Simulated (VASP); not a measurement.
# Rb2MoO4 (C2/m) in VASP: a series of runs

The runs below take Rb2MoO4 through single point, relaxation of the atoms, with r2SCAN.

All numbers are computed with VASP 6.6.1; they aren't measurements. Logs are shortened: lines on timing, memory, paths and dates and some standing lists are left out, and cuts for length are marked.

## Step 1: The cell of the first run

The structure is monoclinic, space group C2/m (No. 12). Conventional cell: a = 12.821 Å, b = 6.253 Å, c = 7.842 Å, α = 90.00°, β = 115.64°, γ = 90.00°. Mo (site symmetry m) has 4 O at 1.77 to 1.78 Å within 2.3 Å. Within 3.9 Å of Rb (site symmetry m) lie 8 O at 2.83 to 3.30 Å and 3 Mo at 3.64 to 3.75 Å and 2 Rb at 3.83 Å. Within 3.9 Å of Rb (site symmetry m) lie 8 O at 2.86 to 3.29 Å and 3 Rb at 3.61 to 3.83 Å and 2 Mo at 3.79 Å. Within 2.3 Å of O (site symmetry 1) lie 1 Mo at 1.77 Å. O (site symmetry m) has 1 Mo at 1.77 Å within 2.4 Å. O (site symmetry m) has 1 Mo at 1.78 Å within 2.4 Å.

## Step 2: Single point, r2SCAN

The input, POSCAR:

```
Rb2MoO4
1.0
    6.4105000000     -3.1265000000      0.0000000000
    6.4105000000      3.1265000000      0.0000000000
   -3.3933529225      0.0000000000      7.0698033879
Mo Rb O
2 4 8
Direct
    0.8261734037      0.8261734037      0.7783580362
    0.1738265963      0.1738265963      0.2216419638
    0.1565037270      0.1565037270      0.7453723602
    0.8434962730      0.8434962730      0.2546276398
    0.4884730775      0.4884730775      0.7620025121
    0.5115269225      0.5115269225      0.2379974879
    0.3731771424      0.9107703960      0.0779184468
    0.0892296040      0.6268228576      0.9220815532
    0.6268228576      0.0892296040      0.9220815532
    0.9107703960      0.3731771424      0.0779184468
    0.9100713702      0.9100713702      0.6484724867
    0.0899286298      0.0899286298      0.3515275133
    0.6755776963      0.6755776963      0.6274238537
    0.3244223037      0.3244223037      0.3725761463
```

The input, INCAR.step1:

```
SYSTEM = Rb2MoO4
ALGO = Normal
EDIFF = 1E-4
ENCUT = 520
GGA = PE
ISMEAR = 0
LASPH = .TRUE.
LCHARG = .FALSE.
LREAL = .FALSE.
LWAVE = .TRUE.
NBANDS = 69
NELM = 100
PREC = Accurate
SIGMA = 0.01
```

The input, INCAR.step2:

```
SYSTEM = Rb2MoO4
ALGO = Normal
EDIFF = 1E-6
ENCUT = 520
ISIF = 2
ISMEAR = 0
ISTART = 1
LASPH = .TRUE.
LCHARG = .TRUE.
LELF = .TRUE.
LMIXTAU = .TRUE.
LREAL = .FALSE.
LVHAR = .TRUE.
LWAVE = .FALSE.
METAGGA = R2SCAN
NBANDS = 69
NELM = 100
PREC = Accurate
SIGMA = 0.01
```

The input, KPOINTS:

```
k-points
0
G
  3 3 3
  0 0 0
```

Potentials or basis: VASP PAW PBE potentials, release 64 (Mo_sv, Rb_sv, O).

Started as:

```bash
$ cat potpaw_PBE.64/Mo_sv/POTCAR potpaw_PBE.64/Rb_sv/POTCAR potpaw_PBE.64/O/POTCAR > POTCAR
$ cp INCAR.step1 INCAR
$ mpirun -np 1 vasp_std > vasp.out
$ cp INCAR.step2 INCAR
$ mpirun -np 1 vasp_std > vasp.out
```

OUTCAR:

```text
SYSTEM = Rb2MoO4
   EDIFF = 1E-6
   ENCUT = 520
   ISIF = 2
   ISMEAR = 0
   ISTART = 1
   LASPH = .TRUE.
   LREAL = .FALSE.
   METAGGA = R2SCAN
   NELM = 100
   PREC = Accurate

 ion  position               nearest neighbor table
   1  0.826  0.826  0.778-   8 1.77   9 1.77  11 1.77  13 1.78   4 3.64   3 3.75   3 3.75   5 3.79
                             5 3.79   4 4.21   5 4.28   3 4.35   6 4.41   6 4.58   6 4.58
   2  0.174  0.174  0.222-   7 1.77  10 1.77  12 1.77  14 1.78   3 3.64   4 3.75   4 3.75   6 3.79
                             6 3.79   3 4.21   6 4.28   4 4.35   5 4.41   5 4.58   5 4.58
   3  0.157  0.157  0.745-  12 2.83   9 2.88   8 2.88  11 2.91   7 3.06  10 3.06  13 3.30  13 3.30
                             2 3.64   1 3.75   1 3.75   5 3.83   5 3.83   4 4.19   5 4.20   2 4.21
   4  0.843  0.843  0.255-  11 2.83  10 2.88   7 2.88  12 2.91   9 3.06   8 3.06  14 3.30  14 3.30
                             1 3.64   2 3.75   2 3.75   6 3.83   6 3.83   3 4.19   6 4.20   1 4.21
   5  0.488  0.488  0.762-  14 2.86  10 2.94   7 2.94   8 3.00   9 3.00  13 3.01  11 3.29  11 3.29
                             6 3.61   1 3.79   1 3.79   3 3.83   3 3.83   3 4.20   6 4.25   1 4.28
   6  0.512  0.512  0.238-  13 2.86   9 2.94   8 2.94  10 3.00   7 3.00  14 3.01  12 3.29  12 3.29
                             5 3.61   2 3.79   2 3.79   4 3.83   4 3.83   4 4.20   5 4.25   2 4.28
   7  0.373  0.911  0.078-   2 1.77   4 2.88   5 2.94   6 3.00   3 3.06
   8  0.089  0.627  0.922-   1 1.77   3 2.88   6 2.94   5 3.00   4 3.06
   9  0.627  0.089  0.922-   1 1.77   3 2.88   6 2.94   5 3.00   4 3.06
  10  0.911  0.373  0.078-   2 1.77   4 2.88   5 2.94   6 3.00   3 3.06
  11  0.910  0.910  0.648-   1 1.77   4 2.83   3 2.91   5 3.29   5 3.29
  12  0.090  0.090  0.352-   2 1.77   3 2.83   4 2.91   6 3.29   6 3.29
  13  0.676  0.676  0.627-   1 1.78   6 2.86   5 3.01   3 3.30   3 3.30
  14  0.324  0.324  0.373-   2 1.78   5 2.86   6 3.01   4 3.30   4 3.30

  LATTYP: Found a base centered monoclinic cell.
 ALAT       =    12.8210000000
 B/A-ratio  =     0.4877154668
 C/A-ratio  =     0.6116527572
 COS(beta)  =    -0.4327152413

  Lattice vectors:

 A1 = (   6.4105000000,  -3.1265000000,   0.0000000000)
 A2 = (   6.4105000000,   3.1265000000,   0.0000000000)
 A3 = (  -3.3933529225,   0.0000000000,   7.0698033879)

Analysis of symmetry for initial positions (statically):
=====================================================================
 Subroutine PRICEL returns:
 Original cell was already a primitive cell.

 Routine SETGRP: Setting up the symmetry group for a
 base centered monoclinic supercell.

 Subroutine GETGRP returns: Found  4 space group operations
 (whereof  4 operations were pure point group operations)
 out of a pool of  4 trial point group operations.

The static configuration has the point symmetry C_2h.

Analysis of symmetry for dynamics (positions and initial velocities):
=====================================================================
 Subroutine PRICEL returns:
 Original cell was already a primitive cell.

 Routine SETGRP: Setting up the symmetry group for a
 base centered monoclinic supercell.

 Subroutine GETGRP returns: Found  4 space group operations
 (whereof  4 operations were pure point group operations)
 out of a pool of  4 trial point group operations.

The dynamic configuration has the point symmetry C_2h.

 Subroutine INISYM returns: Found  4 space group operations
 (whereof  4 operations are pure point group operations),
 and found     1 'primitive' translations

----------------------------------------------------------------------------------------

                                     Primitive cell

  volume of cell :     283.3921

  direct lattice vectors                    reciprocal lattice vectors
     6.410500000 -3.126500000  0.000000000     0.077997036 -0.159923237  0.037436893
     6.410500000  3.126500000  0.000000000     0.077997036  0.159923237  0.037436893
    -3.393352923  0.000000000  7.069803388     0.000000000  0.000000000  0.141446649

  length of vectors
     7.132286625  7.132286625  7.842000000     0.181825466  0.181825466  0.141446649

  position of ions in fractional coordinates (direct lattice)
     0.826173404  0.826173404  0.778358036
     0.173826596  0.173826596  0.221641964
     0.156503727  0.156503727  0.745372360
     0.843496273  0.843496273  0.254627640
     0.488473077  0.488473077  0.762002512
     0.511526923  0.511526923  0.237997488
     0.373177142  0.910770396  0.077918447
     0.089229604  0.626822858  0.922081553
     0.626822858  0.089229604  0.922081553
     0.910770396  0.373177142  0.077918447
     0.910071370  0.910071370  0.648472487
[... 45 lines left out ...]
 Found     10 irreducible k-points:

 Following reciprocal coordinates:
            Coordinates               Weight
  0.000000  0.000000  0.000000      1.000000
  0.333333  0.000000 -0.000000      4.000000
  0.333333  0.333333 -0.000000      2.000000
 -0.333333  0.333333  0.000000      2.000000
  0.000000  0.000000  0.333333      2.000000
  0.333333  0.000000  0.333333      4.000000
 -0.333333 -0.000000  0.333333      4.000000
  0.333333  0.333333  0.333333      2.000000
 -0.333333  0.333333  0.333333      4.000000
 -0.333333 -0.333333  0.333333      2.000000
   k-points           NKPTS =     10   k-points in BZ     NKDIM =     10   number of bands    NBANDS=     69
   number of dos      NEDOS =    301   number of ions     NIONS =     14
   total plane-waves  NPLWV = 174960
   dimension x,y,z NGX =    54 NGY =   54 NGZ =   60
   dimension x,y,z NGXF=   108 NGYF=  108 NGZF=  120
   ions per type =               2   4   8
   NGX,Y,Z   is equivalent  to a cutoff of  12.59, 12.59, 12.72 a.u.
   NGXF,Y,Z  is equivalent  to a cutoff of  25.17, 25.17, 25.44 a.u.
 SYSTEM =  Rb2MoO4
   PREC   = accura    normal or accurate (medium, high low for compatibility)
   ISTART =      1    job   : 0-new  1-cont  2-samecut
   ICHARG =      0    charge: 1-file 2-atom 10-const
   ISPIN  =      1    spin polarized calculation?
   LNONCOLLINEAR =      F non collinear calculations
   LSORBIT =      F    spin-orbit coupling
   LASPH  =      T    aspherical Exc in radial PAW
   ENCUT  =  520.0 eV  38.22 Ry    6.18 a.u.  13.26 13.26 14.58*2*pi/ulx,y,z
   NELM   =    100;   NELMIN=  2; NELMDL=  0     # of ELM steps
   EDIFF  = 0.1E-05   stopping-criterion for ELM
   LREAL  =      F    real-space projection
   EDIFFG = 0.1E-04   stopping-criterion for IOM
   NSW    =      0    number of steps for IOM
   IBRION =     -1    ionic relax: 0-MD 1-quasi-New 2-CG
   NFREE  =      0    steps in history (QN), initial steepest desc. (CG)
   ISIF   =      2    stress and relaxation
   ISYM   =      2    0-nonsym 1-usesym 2-fastsym
   POTIM  = 0.5000    time-step for ionic-motion
   TEBEG  =    0.0;   TEEND  =   0.0 temperature during run
   PSTRESS=    0.0 pullay stress
   NELECT =     112.0000    total number of electrons
   NUPDOWN=      -1.0000    fix difference up-down
   EMIN   =  10.00;   EMAX   =-10.00  energy-range for DOS
   EFERMI =   0.00;   METHOD = LEGACY
   ISMEAR =     0;   SIGMA  =   0.01  broadening in eV -4-tet -1-fermi 0-gaus
   EFERMI_NEDOS =   21; number of points for ismear=-14 and -15
   IALGO  =     38    algorithm
   IMIX   =      4    mixing-type and parameters
     AMIX     =   0.40;   BMIX     =  1.00
     AMIX_MAG =   1.60;   BMIX_MAG =  1.00
  volume/ion in A,a.u.               =      20.24       136.60
  Fermi-wavevector in a.u.,A,eV,Ry     =   1.201393  2.270303 19.637889  1.443344
  Thomas-Fermi vector in A             =   2.337203
   LORBIT       =      0    0 simple, 1 ext, 2 COOP (PROOUT), +10 PAW based schemes
   METAGGA = R2SCAN    functional components
   LHFCALC =     F    Hartree Fock is set to
   AEXX    =    0.0000 exact exchange contribution
   IVDW    =     0    specifies the selected vdW correction
   LEPSILON=     F    determine dielectric tensor
   LRPA    =     F    only Hartree local field effects (RPA)
 non-spin polarized calculation
 Gauss-broadening in eV      SIGMA  =   0.01
  energy-cutoff  :      520.00
  volume of cell :      283.39
 maximum number of plane-waves:      7659
 NGX is ok and might be reduce to    54
   NGX = 27   NGY = 27   NGZ = 29

 number of electron     111.9999995 magnetization

 Free energy of the ion-electron system (eV)
  ---------------------------------------------------
  ext. energy  EPLUGINS =         0.00000000
  ---------------------------------------------------
  free energy    TOTEN  =      -187.60655932 eV

  energy without entropy =     -187.60655932  energy(sigma->0) =     -187.60655932

 E-fermi :  -0.8739     XC(G=0):  -9.1002

 val. band max:       -0.9558853142   @ k =  -0.3333  -0.3333   0.3333
 cond. band min:       3.9709145566   @ k =   0.0000   0.0000   0.3333
 fundamental gap:      4.9267998709
 Fermi energy:        -0.8739243833

 k-point     1 :       0.0000    0.0000    0.0000
  band No.  band energies     occupation
      1     -62.9098      2.00000
      2     -62.9097      2.00000
      3     -36.5604      2.00000
      4     -36.5602      2.00000
      5     -36.5383      2.00000
      6     -36.5382      2.00000
[... 699 lines left out ...]
     67       6.3928      0.00000
     68       7.0649      0.00000
 [bands above 68 left out]

------------------------ aborting loop because EDIFF is reached ----------------------------------------

  FORCE on cell =-STRESS in cart. coord.  units (eV):
  Direction    XX          YY          ZZ          XY          YZ          ZX
  --------------------------------------------------------------------------------------
  -------------------------------------------------------------------------------------
  Total        0.9947953      0.6805628      0.9199250      0.0000000      0.0000000      0.0190053
  in kB        5.6241465      3.8476109      5.2008620      0.0000000      0.0000000      0.1074477
  external PRESSURE =       4.8908731 kB  Pullay stress =       0.0000000 kB

 VOLUME and BASIS-vectors are now :
 -----------------------------------------------------------------------------
  energy-cutoff  :      520.00
  volume of cell :      283.39
      direct lattice vectors                 reciprocal lattice vectors
     6.410500000 -3.126500000  0.000000000     0.077997036 -0.159923237  0.037436893
     6.410500000  3.126500000  0.000000000     0.077997036  0.159923237  0.037436893
    -3.393352923  0.000000000  7.069803388     0.000000000  0.000000000  0.141446649

 POSITION                                       TOTAL-FORCE (eV/Angst)
 -----------------------------------------------------------------------------------
      7.95113      0.00000      5.50284        -0.001965      0.000000     -0.013534
      1.47652      0.00000      1.56697         0.001965      0.000000      0.013534
     -0.52278      0.00000      5.26964        -0.005270      0.000000     -0.005380
      9.95042      0.00000      1.80017         0.005270      0.000000      0.005380
      3.67697      0.00000      5.38721         0.005984      0.000000     -0.002845
      5.75068      0.00000      1.68260        -0.005984      0.000000      0.002845
      7.96634      1.68079      0.55087         0.004757     -0.140738     -0.103371
      1.46131      1.68079      6.51894        -0.004757     -0.140738      0.103371
      1.46131     -1.68079      6.51894        -0.004757      0.140738      0.103371
      7.96634     -1.68079      0.55087         0.004757      0.140738     -0.103371
      9.46753      0.00000      4.58457         0.149546      0.000000     -0.085792
     -0.03988      0.00000      2.48523        -0.149546      0.000000      0.085792
      6.53251      0.00000      4.43576        -0.136433      0.000000     -0.103761
      2.89514      0.00000      2.63404         0.136433      0.000000      0.103761
 -----------------------------------------------------------------------------------
    total drift:                               -0.000000     -0.000000      0.000000

  FREE ENERGIE OF THE ION-ELECTRON SYSTEM (eV)
  ---------------------------------------------------
  free  energy   TOTEN  =      -187.6065593201 eV

  energy  without entropy=     -187.6065593201  energy(sigma->0) =     -187.60655932
```

Run time: 19 min. Hardware: 1 thread of Intel Xeon Platinum 8259CL at 2.50GHz (Skylake/Cascade Lake), shared host; peak memory 0.55 GiB.

Results:

```
Free energy            : -187.6066 eV
Pressure               : 0.5 GPa
Largest force          : 0.175 eV/Å
Band gap on the k mesh : 4.93 eV (least direct gap 5.03 eV)
```

Forces on the atoms (eV/Å):
```
Mo  -0.002  0.000 -0.014
Mo   0.002  0.000  0.014
Rb  -0.005  0.000 -0.005
Rb   0.005  0.000  0.005
Rb   0.006  0.000 -0.003
Rb  -0.006  0.000  0.003
O    0.005 -0.141 -0.103
O   -0.005 -0.141  0.103
O   -0.005  0.141  0.103
O    0.005  0.141 -0.103
O    0.150  0.000 -0.086
O   -0.150  0.000  0.086
O   -0.136  0.000 -0.104
O    0.136  0.000  0.104
```

Levels at points of the mesh, in eV from the valence-band top:
```csv
k point,band 53,band 54,band 55,band 56,band 57,band 58,band 59,band 60
"(0.00, 0.00, 0.00)",-0.20,-0.19,-0.16,-0.10,4.95,5.06,5.18,5.34
```

Caveat: the PAW data sets were made with another functional, which shifts forces and pressure a little.

## Step 3: Relaxation of the atoms, r2SCAN

The input, POSCAR:

```
Rb2MoO4
1.0
    6.4105000000     -3.1265000000      0.0000000000
    6.4105000000      3.1265000000      0.0000000000
   -3.3933529225      0.0000000000      7.0698033879
Mo Rb O
2 4 8
Direct
    0.8260000000      0.8260000000      0.7730000000
    0.1740000000      0.1740000000      0.2270000000
    0.1520000000      0.1520000000      0.7310000000
    0.8480000000      0.8480000000      0.2690000000
    0.4850000000      0.4850000000      0.7630000000
    0.5150000000      0.5150000000      0.2370000000
    0.3800000000      0.9020000000      0.0740000000
    0.0980000000      0.6200000000      0.9260000000
    0.6200000000      0.0980000000      0.9260000000
    0.9020000000      0.3800000000      0.0740000000
    0.9160000000      0.9160000000      0.6490000000
    0.0840000000      0.0840000000      0.3510000000
    0.6640000000      0.6640000000      0.6230000000
    0.3360000000      0.3360000000      0.3770000000
```

The input, INCAR.step1:

```
SYSTEM = Rb2MoO4
PREC = Accurate
ENCUT = 520
ISMEAR = 0
SIGMA = 0.01
LREAL = .FALSE.
LASPH = .TRUE.
NELM = 60
GGA = PE
ALGO = Normal
EDIFF = 1E-4
LWAVE = .TRUE.
LCHARG = .FALSE.
KPAR = 4
```

The input, INCAR.step2:

```
SYSTEM = Rb2MoO4
PREC = Accurate
ENCUT = 520
EDIFF = 1E-6
ISMEAR = 0
SIGMA = 0.01
LREAL = .FALSE.
LASPH = .TRUE.
NELM = 60
ALGO = Normal
ISIF = 2
LWAVE = .FALSE.
LCHARG = .FALSE.
METAGGA = R2SCAN
LMIXTAU = .TRUE.
IBRION = 2
NSW = 100
EDIFFG = -0.01
ISTART = 1
KPAR = 4
```

The input, KPOINTS:

```
Automatic mesh
0
G
  3 3 3
  0 0 0
```

Potentials or basis: VASP PAW PBE potentials, release 64 (Mo_sv, Rb_sv, O).

Started as:

```bash
$ cat potpaw_PBE.64/Mo_sv/POTCAR potpaw_PBE.64/Rb_sv/POTCAR potpaw_PBE.64/O/POTCAR > POTCAR
$ cp INCAR.step1 INCAR
$ mpirun -np 4 vasp_std > vasp.out
$ cp INCAR.step2 INCAR
$ mpirun -np 4 vasp_std > vasp.out
```

It took 2.9 h on 4 MPI ranks of AMD EPYC 9R14 (Zen 4), shared host; peak memory 0.63 GiB.

It converged, with:

| Property | Result |
| --- | --- |
| Free energy | -187.6090 eV |
| Energy gained by relaxing | 77.6 meV/atom |
| Ionic steps | 49 |
| Pressure after relaxing | 0.0 GPa |
| Largest force after relaxing | 0.008 eV/Å |
| Band gap on the k mesh | 4.89 eV (least direct gap 4.99 eV) |

Forces in eV/Å, atoms in the order of the input:
```
Mo   0.004  0.000  0.002
Mo  -0.004  0.000 -0.002
Rb   0.003  0.000  0.000
Rb  -0.003  0.000  0.000
Rb  -0.002  0.000  0.003
Rb   0.002  0.000 -0.003
O   -0.003  0.004  0.006
O    0.003  0.004 -0.006
O    0.003 -0.004 -0.006
O   -0.003 -0.004  0.006
O   -0.006  0.000  0.005
O    0.006  0.000 -0.005
O    0.006  0.000 -0.005
O   -0.006  0.000  0.005
```

Stress tensor (GPa, compression positive):
```
 0.11  0.00  0.00
 0.00 -0.07  0.00
 0.00  0.00  0.11
```

Step by step:
| step | energy change (eV) | largest force (eV/Å) | pressure (GPa) |
| --- | --- | --- | --- |
| 1 | 0.0000 | 3.4885 | -6.72 |
| 3 | -0.9470 | 1.4963 | -0.94 |
| 5 | -1.0308 | 0.3862 | 0.30 |
| 7 | -1.0513 | 0.6624 | 0.16 |
| 9 | -1.0755 | 0.1807 | -0.14 |
| 11 | -1.0775 | 0.1149 | -0.04 |
| 13 | -1.0796 | 0.1022 | 0.15 |
| 15 | -1.0820 | 0.1158 | 0.29 |
| 17 | -1.0826 | 0.3314 | -0.07 |
| 19 | -1.0855 | 0.0694 | 0.02 |
| 21 | -1.0856 | 0.0244 | 0.05 |
| 23 | -1.0858 | 0.0496 | 0.08 |
| 25 | -1.0860 | 0.0308 | 0.12 |
| 27 | -1.0861 | 0.0404 | 0.13 |
| 29 | -1.0862 | 0.0264 | 0.06 |
| 31 | -1.0862 | 0.0237 | 0.04 |
| 33 | -1.0864 | 0.0438 | 0.06 |
| 35 | -1.0865 | 0.0877 | 0.08 |
| 37 | -1.0866 | 0.0500 | 0.09 |
| 39 | -1.0866 | 0.0237 | 0.09 |
| 41 | -1.0867 | 0.0186 | 0.09 |
| 43 | -1.0867 | 0.0145 | 0.06 |
| 45 | -1.0867 | 0.0109 | 0.05 |
| 47 | -1.0867 | 0.0144 | 0.04 |
| 49 | -1.0867 | 0.0081 | 0.05 |

Final structure:
```
Mo Rb O
1.0
     6.41050   -3.12650    0.00000
     6.41050    3.12650    0.00000
    -3.39335    0.00000    7.06980
Mo Rb O
2 4 8
Cartesian
  7.9456 0.0000 5.5062
  1.4821 0.0000 1.5636
  -0.5283 0.0000 5.2667
  9.9560 0.0000 1.8031
  3.6759 0.0000 5.3847
  5.7517 0.0000 1.6851
  7.9695 1.6782 0.5447
  1.4582 1.6782 6.5251
  1.4582 -1.6782 6.5251
  7.9695 -1.6782 0.5447
  9.4637 0.0000 4.5829
  -0.0360 0.0000 2.4869
  6.5212 0.0000 4.4405
  2.9065 0.0000 2.6293
```

Levels at points of the mesh, in eV from the valence-band top:
```tsv
k point	band 53	band 54	band 55	band 56	band 57	band 58	band 59	band 60
(0.00, 0.00, 0.00)	-0.20	-0.19	-0.16	-0.11	4.91	5.02	5.13	5.29
```

Caveat: the PAW data sets were made with another functional, which shifts forces and pressure a little. r2SCAN opens gaps a little over a GGA but as a rule still falls short of measured ones.
